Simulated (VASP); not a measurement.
## PtSe2 with PBEsol: from relaxation to properties

What structure and properties does PBEsol give PtSe2, and how near are they to the measured ones? The steps: relaxing cell and atoms (PBEsol), second relaxation, single point with fields (PBEsol), bands along the symmetry lines (PBEsol), density of states (PBEsol), vibrations at Γ (PBEsol), bands along the symmetry lines (PBEsol + SOC) and relaxing the atoms (PBEsol), changed input. The start is a cell from a database of measured crystal structures.

Main program and level: VASP 6.6.1; PBEsol; plane waves and PAW (Pt, Se), in the first sound run; inputs show where later runs differ.

Experimental background.

“Metal-to-insulator transition in Pt-doped TiSe2 driven by emergent network of narrow transport channels” (2019, arxiv:1912.08246) quotes from earlier work for PtSe2, 1T (literature value): lattice constant a (a of the 1T cell) 3.7278 Å [literature experimental value used as calculation input; measurement temperature not …]; lattice constant c (c of the 1T cell) 5.0813 Å [literature experimental value used as calculation input; measurement temperature not …].

For PtSe2, CdI2-type (1T) (single crystal grown by chemical vapour transport, 300 K), “Experimental evidence of type-II Dirac fermions in PtSe2” (2017, arxiv:1703.04242) gives, by Raman spectroscopy: Raman mode (Eg, in-plane Se vibration) about 175 cm⁻¹; Raman mode (A1g, out-of-plane Se vibration) 205 cm⁻¹.

## (1) Starting point

Before any relaxation, the start is as follows. Symmetry: P-3m1, No. 164, trigonal system. The conventional cell has a = 3.728 Å, b = 3.728 Å, c = 5.031 Å, α = 90.00°, β = 90.00°, γ = 120.00°. Pt has 6 Se at 2.51 Å nearest. Nearest to Se lie 3 Pt at 2.51 Å. Farther neighbours and most contacts between anions are not listed.

Coordinates:

```cif
data_structure
_symmetry_space_group_name_H-M 'P 1'
_symmetry_Int_Tables_number 1
_cell_length_a 3.7278
_cell_length_b 3.7278
_cell_length_c 5.0313
_cell_angle_alpha 90.000
_cell_angle_beta 90.000
_cell_angle_gamma 120.000
_cell_volume 60.55
loop_
_atom_site_label
_atom_site_type_symbol
_atom_site_fract_x
_atom_site_fract_y
_atom_site_fract_z
_atom_site_occupancy
Pt1 Pt 0.00000 0.00000 0.00000 1
Se2 Se 0.33333 0.66667 0.25500 1
Se3 Se 0.66667 0.33333 0.74500 1
```

## (2) Relaxing cell and atoms (PBEsol)

Properties are meant for the cell that this level of theory prefers, so cell and atoms are relaxed first (ISIF = 3) until forces and stress are small; EDIFFG sets the threshold. PBEsol restores the gradient expansion of exchange and is tuned for the cells of solids.

INCAR reads:

```
SYSTEM = PtSe2
PREC = Accurate
ENCUT = 400
EDIFF = 1E-06
NELM = 100
ISMEAR = 0
SIGMA = 0.05
LREAL = .FALSE.
ALGO = Normal
GGA = PS
NBANDS = 17
LASPH = .TRUE.
LORBIT = 11
LWAVE = .FALSE.
LCHARG = .FALSE.
KPAR = 2
IBRION = 2
NSW = 60
ISIF = 3
EDIFFG = -0.01
```

POSCAR reads:

```
PtSe2
1.0
    3.7278000000      0.0000000000      0.0000000000
   -1.8639000000      3.2283695002      0.0000000000
    0.0000000000      0.0000000000      5.0313000000
Pt Se
1 2
Direct
    0.0000000000      0.0000000000      0.0000000000
    0.3333333333      0.6666666667      0.2550000000
    0.6666666667      0.3333333333      0.7450000000
```

KPOINTS reads:

```
Automatic mesh
0
Gamma
6 6 4
0 0 0
```

Potentials, in the order of the species: Pt and Se (PBE family, release 64).

Run with:

```console
mpirun -np 2 vasp_std
```

What it wrote:

```text
[banner, memory and clock lines left out]
running    2 mpi-ranks, on    1 nodes
 distrk:  each k-point on    1 cores,    2 groups
 distr:  one band on    1 cores,    1 groups

 POSCAR found type information on POSCAR PtSe
 POSCAR found :  2 types and       3 ions
|                                                                             |
|               ----> ADVICE to this user running VASP <----                  |
|                                                                             |
|     You enforced a specific xc type in the INCAR file but a different       |
|     [... a line on the potential file left out ...]
|     I HOPE YOU KNOW WHAT YOU ARE DOING!                                     |
|                                                                             |

 LDA part: xc-table for (Slater+PW92), standard interpolation
 POSCAR, INCAR and KPOINTS ok, starting setup
 FFT: planning ... GRIDC
 FFT: planning ... GRID_SOFT
 FFT: planning ... GRID
 WAVECAR not read
 entering main loop
       N       E                     dE             d eps       ncg     rms          rms(c)
DAV:   1     0.870163191786E+02    0.87016E+02   -0.85396E+03   840   0.905E+02
DAV:   2    -0.132215769957E+02   -0.10024E+03   -0.97448E+02  1026   0.194E+02
DAV:   3    -0.167258993107E+02   -0.35043E+01   -0.34904E+01   976   0.374E+01
DAV:   4    -0.167479904594E+02   -0.22091E-01   -0.22087E-01  1038   0.322E+00
DAV:   5    -0.167482339081E+02   -0.24345E-03   -0.24344E-03  1011   0.317E-01    0.130E+01
DAV:   6    -0.161514957840E+02    0.59674E+00   -0.48406E+00   838   0.197E+01    0.779E+00
DAV:   7    -0.159225528134E+02    0.22894E+00   -0.91656E-01   836   0.943E+00    0.392E+00
DAV:   8    -0.158997287398E+02    0.22824E-01   -0.61592E-02   897   0.166E+00    0.840E-01
DAV:   9    -0.158967808210E+02    0.29479E-02   -0.73966E-03   925   0.833E-01    0.235E-01
DAV:  10    -0.158968375777E+02   -0.56757E-04   -0.97495E-04   980   0.210E-01    0.438E-02
DAV:  11    -0.158968212801E+02    0.16298E-04   -0.11598E-04   942   0.102E-01    0.193E-02
DAV:  12    -0.158968198983E+02    0.13818E-05   -0.10689E-05   927   0.264E-02    0.585E-03
DAV:  13    -0.158968197972E+02    0.10109E-06   -0.68240E-07   495   0.531E-03
   1 F= -.15896820E+02 E0= -.15895717E+02  d E =-.158968E+02
 curvature:   0.00 expect dE= 0.000E+00 dE for cont linesearch  0.000E+00
 trial: gam= 0.00000 g(F)=  0.195E-02 g(S)=  0.936E-02 ort = 0.000E+00 (trialstep = 0.100E+01)
 search vector abs. value=  0.113E-01
 bond charge predicted
       N       E                     dE             d eps       ncg     rms          rms(c)
DAV:   1    -0.159310282837E+02   -0.34208E-01   -0.10870E+00   859   0.776E+00    0.123E+00
DAV:   2    -0.159052043825E+02    0.25824E-01   -0.13716E-01   883   0.354E+00    0.803E-01
DAV:   3    -0.158982994542E+02    0.69049E-02   -0.14604E-02   856   0.117E+00    0.365E-01
DAV:   4    -0.158965500625E+02    0.17494E-02   -0.76011E-03   861   0.540E-01    0.120E-01
DAV:   5    -0.158965566561E+02   -0.65936E-05   -0.21746E-04   850   0.104E-01    0.666E-02
DAV:   6    -0.158965583481E+02   -0.16920E-05   -0.44656E-05  1013   0.468E-02    0.107E-02
DAV:   7    -0.158965584271E+02   -0.79003E-07   -0.11286E-06   675   0.797E-03
   2 F= -.15896558E+02 E0= -.15895608E+02  d E =0.261370E-03
[... from here on, the cycles between the ionic steps are left out ...]
   3 F= -.15899523E+02 E0= -.15898497E+02  d E =-.270304E-02
   4 F= -.15902339E+02 E0= -.15901427E+02  d E =-.281623E-02
   5 F= -.15905605E+02 E0= -.15904747E+02  d E =-.608225E-02
   6 F= -.15905953E+02 E0= -.15905096E+02  d E =-.643018E-02
   7 F= -.15907659E+02 E0= -.15906804E+02  d E =-.170597E-02
   8 F= -.15907933E+02 E0= -.15907079E+02  d E =-.198015E-02
   9 F= -.15907435E+02 E0= -.15906581E+02  d E =0.498239E-03
  10 F= -.15908018E+02 E0= -.15907163E+02  d E =-.845288E-04
  11 F= -.15908018E+02 E0= -.15907163E+02  d E =-.846625E-04
 curvature:  -0.24 expect dE=-0.135E-04 dE for cont linesearch -0.361E-07
 trial: gam= 0.16340 g(F)=  0.171E-06 g(S)=  0.556E-04 ort =-0.786E-05 (trialstep = 0.137E+01)
 search vector abs. value=  0.642E-04
 bond charge predicted
       N       E                     dE             d eps       ncg     rms          rms(c)
DAV:   1    -0.159081971199E+02   -0.17897E-03   -0.81266E-03   846   0.586E-01    0.588E-02
DAV:   2    -0.159080888724E+02    0.10825E-03   -0.22910E-04   859   0.108E-01    0.295E-02
DAV:   3    -0.159080651703E+02    0.23702E-04   -0.65447E-05   975   0.608E-02    0.134E-02
DAV:   4    -0.159080622146E+02    0.29557E-05   -0.10062E-05   878   0.250E-02    0.609E-03
DAV:   5    -0.159080619505E+02    0.26409E-06   -0.11151E-06   460   0.778E-03
  12 F= -.15908062E+02 E0= -.15907208E+02  d E =-.441320E-04
 trial-energy change:   -0.000044  1 .order   -0.000045   -0.000074   -0.000015
 step:   1.7097(harm=  1.7097)  dis= 0.00069  next Energy=   -15.908064 (dE=-0.466E-04)
 reached required accuracy - stopping structural energy minimisation
```

It took 75 s on 2 MPI ranks of AMD EPYC 7R43, shared host; peak memory 0.25 GiB.

Lines that name or quote the potential files are left out of all logs, and their timing lines are given in words.

From OUTCAR (step 2):

```text
ion  position               nearest neighbor table
   1  0.000  0.000  0.000-   2 2.51   3 2.51   2 2.51   3 2.51   3 2.51   2 2.51
   2  0.333  0.667  0.255-   1 2.51   1 2.51   1 2.51
   3  0.667  0.333  0.745-   1 2.51   1 2.51   1 2.51

  LATTYP: Found a hexagonal cell.
 ALAT       =     3.7278000000
 C/A-ratio  =     1.3496700467

 Subroutine GETGRP returns: Found 12 space group operations
 (whereof 12 operations were pure point group operations)

The static configuration has the point symmetry D_3d.

 Found     24 irreducible k-points:

   k-points           NKPTS =     24   k-points in BZ     NKDIM =     24   number of bands    NBANDS=     17

   dimension x,y,z NGX =    24 NGY =   24 NGZ =   36
   dimension x,y,z NGXF=    48 NGYF=   48 NGZF=   72

   ENCUT  =  400.0 eV  29.40 Ry    5.42 a.u.   6.08  6.08  8.20*2*pi/ulx,y,z

   NELECT =      22.0000    total number of electrons

 k-points in reciprocal lattice and weights: Automatic mesh
   0.00000000  0.00000000  0.00000000       0.007
   0.16666667  0.00000000  0.00000000       0.042
   0.33333333  0.00000000  0.00000000       0.042
   0.50000000  0.00000000  0.00000000       0.021
   0.16666667  0.16666667  0.00000000       0.042
   0.33333333  0.16666667  0.00000000       0.083
   0.33333333  0.33333333  0.00000000       0.014
   0.00000000  0.00000000  0.25000000       0.014
   0.16666667  0.00000000  0.25000000       0.042
[...]
0.33333333  0.16666667  0.50000000       0.083
   0.33333333  0.33333333  0.50000000       0.014

 average (electrostatic) potential at core
       1 -68.2095       2 -52.5176       3 -52.5176

 E-fermi :   6.5684

 k-point     1 :       0.0000    0.0000    0.0000
  band No.  band energies     occupation
    ...
      6       2.7403      2.00000
      7       2.7403      2.00000
      8       4.1009      2.00000
      9       5.5625      2.00000
     10       5.5625      2.00000
     11       7.3158      0.00000
     12       7.7581      0.00000
     13       7.7581      0.00000
     14       9.8476      0.00000
     15      10.6415      0.00000
    ...

 k-point     2 :       0.1667    0.0000    0.0000
  band No.  band energies     occupation
    ...
      7       2.5549      2.00000
      8       3.4927      2.00000
      9       4.7952      2.00000
     10       5.1376      2.00000
     11       6.0019      2.00000
     12       8.0738      0.00000
     13       8.1642      0.00000
     14      11.2704      0.00000
     15      11.9793      0.00000
     16      13.3739      0.00000
    ...

 k-point     3 :       0.3333    0.0000    0.0000
  band No.  band energies     occupation
    ...
      7       2.4443      2.00000
      8       2.9973      2.00000
      9       4.0798      2.00000
     10       4.1309      2.00000
     11       4.5563      2.00000
     12       7.6657      0.00000
     13       8.7457      0.00000
     14      11.3477      0.00000
     15      13.0136      0.00000
     16      13.9882      0.00000
    ...

  Total       -0.0029148     -0.0029148      0.0167829      0.0000000      0.0000000      0.0000000
  in kB       -0.0785193     -0.0785193      0.4520938      0.0000000      0.0000000      0.0000000
  external PRESSURE =       0.0983517 kB  Pullay stress =       0.0000000 kB

  energy-cutoff  :      400.00
  volume of cell :       59.48
      direct lattice vectors                 reciprocal lattice vectors
     3.756860441  0.000000000 -0.000000000     0.266179704  0.153678924  0.000000000
    -1.878430221  3.253536581  0.000000000    -0.000000000  0.307357847  0.000000000
    -0.000000000 -0.000000000  4.865950947     0.000000000 -0.000000000  0.205509675

 POSITION                                       TOTAL-FORCE (eV/Angst)
 -----------------------------------------------------------------------------------
     -0.00000      0.00000      0.00000        -0.000000      0.000000      0.000000
     -0.00000      2.16902      1.27351         0.000000      0.000000     -0.004958
      1.87843      1.08451      3.59244        -0.000000     -0.000000      0.004958
 -----------------------------------------------------------------------------------
    total drift:                               -0.000000      0.000000     -0.000000

  FREE ENERGIE OF THE ION-ELECTRON SYSTEM (eV)
  ---------------------------------------------------
  free  energy   TOTEN  =       -15.9080619505 eV

  energy  without entropy=      -15.9063535010  energy(sigma->0) =      -15.90720773

 reached required accuracy - stopping structural energy minimisation

 total charge
# of ion       s       p       d       tot
------------------------------------------
    1        0.674   0.684   8.038   9.397
    2        1.489   2.206   0.071   3.767
    3        1.489   2.206   0.071   3.767
--------------------------------------------------
tot          3.653   5.097   8.181  16.931

[... 3 further parts left out ...]
```

CONTCAR:

```
PtSe2
   1.00000000000000
     3.7568604414513125    0.0000000000000000   -0.0000000000000000
    -1.8784302207256562    3.2535365807413879    0.0000000000000001
    -0.0000000000000000   -0.0000000000000001    4.8659509471367084
  Pt              Se
     1     2
Direct
     0.0000000000000000    0.0000000000000000    0.0000000000000000
     0.3333333332999970    0.6666666667000030    0.2617192429586518
     0.6666666667000030    0.3333333332999970    0.7382807570413481
```

The k-mesh is coarse for a metal. The bonds form layers, held to each other by dispersion, which PBEsol lacks, so the spacing between them is unreliable. The PAW data sets were made with PBE, which is usual practice but a small mismatch for other functionals. The run keeps the 12 symmetry operations of its start, so it cannot find a distortion of lower symmetry.

Step by step:

| step | energy less that of the first step (eV) | largest force (eV/Å) | pressure (GPa) | volume (Å³) |
| --- | --- | --- | --- | --- |
| 1 | 0.0000 | 0.1423 | 0.86 | 60.55 |
| 2 | 0.0003 | 0.0933 | -1.87 | 61.51 |
| 3 | -0.0027 | 0.0262 | -0.50 | 61.01 |
| 4 | -0.0055 | 0.0542 | -0.42 | 60.77 |
| 5 | -0.0088 | 0.0974 | -0.25 | 60.29 |
| 6 | -0.0091 | 0.1158 | -0.14 | 60.05 |
| 7 | -0.0108 | 0.0622 | 0.07 | 59.64 |
| 8 | -0.0111 | 0.0294 | 0.20 | 59.40 |
| 9 | -0.0106 | 0.0687 | -0.62 | 59.71 |
| 10 | -0.0112 | 0.0026 | -0.02 | 59.49 |
| 11 | -0.0112 | 0.0013 | -0.04 | 59.49 |
| 12 | -0.0112 | 0.0050 | 0.01 | 59.48 |

| conventional cell, symmetrised | before | after | change |
| --- | --- | --- | --- |
| a (Å) | 3.728 | 3.757 | +0.8 % |
| b (Å) | 3.728 | 3.757 | +0.8 % |
| c (Å) | 5.031 | 4.866 | -3.3 % |
| volume (Å³/atom) | 20.18 | 19.83 | -1.8 % |

The atoms that moved most (Å, as changes of fractional coordinates times the final cell):

| atom | dx | dy | dz | length |
| --- | --- | --- | --- | --- |
| Se2 | 0.000 | 0.000 | 0.033 | 0.033 |
| Se3 | 0.000 | 0.000 | -0.033 | 0.033 |

The relaxed structure:

```
Pt Se
1.0
     3.75686    0.00000    0.00000
    -1.87843    3.25354    0.00000
     0.00000    0.00000    4.86595
Pt Se
1 2
Direct
  0.00000 0.00000 0.00000
  0.33333 0.66667 0.26172
  0.66667 0.33333 0.73828
```

This step gave:

| Item | Value |
| --- | --- |
| electrons | 22 |
| bands | 17 |
| irreducible k-points | 24 |
| symmetry operations | 12 |
| free energy (TOTEN) | -15.91 eV |
| energy at zero smearing | -15.91 eV |
| Fermi energy | 6.568 eV |
| pressure | 0.009835 GPa |
| metallic | yes |
| SCF cycles over all ionic steps | 83 |

It ends with a largest force of 0.005 eV/Å and a pressure of 0.01 GPa. The volume lies -1.8 % from that of the database's start, which holds the thermal and zero-point expansion of its experiment.

(Continued in part 2 of 5.)

[Lines on the potential files, build, host, timing and source positions are cut from VASP's logs without a mark.]

[Logs are printed without paths, hosts, clocks, repeated set-up lines and the standing remarks that a program may print on its own settings, such as how far it seeks lower states.]

[Hosts, paths, dates, database ids (printed as entryN), source tags and the programs' standing remarks are cut or masked in the printed files.]

[A measured line is paired with the nearest computed mode of its activity, which favours agreement.]

[In band tables of VASP the shares of atoms and orbitals are scaled to a sum of 1 inside the atoms' spheres.]
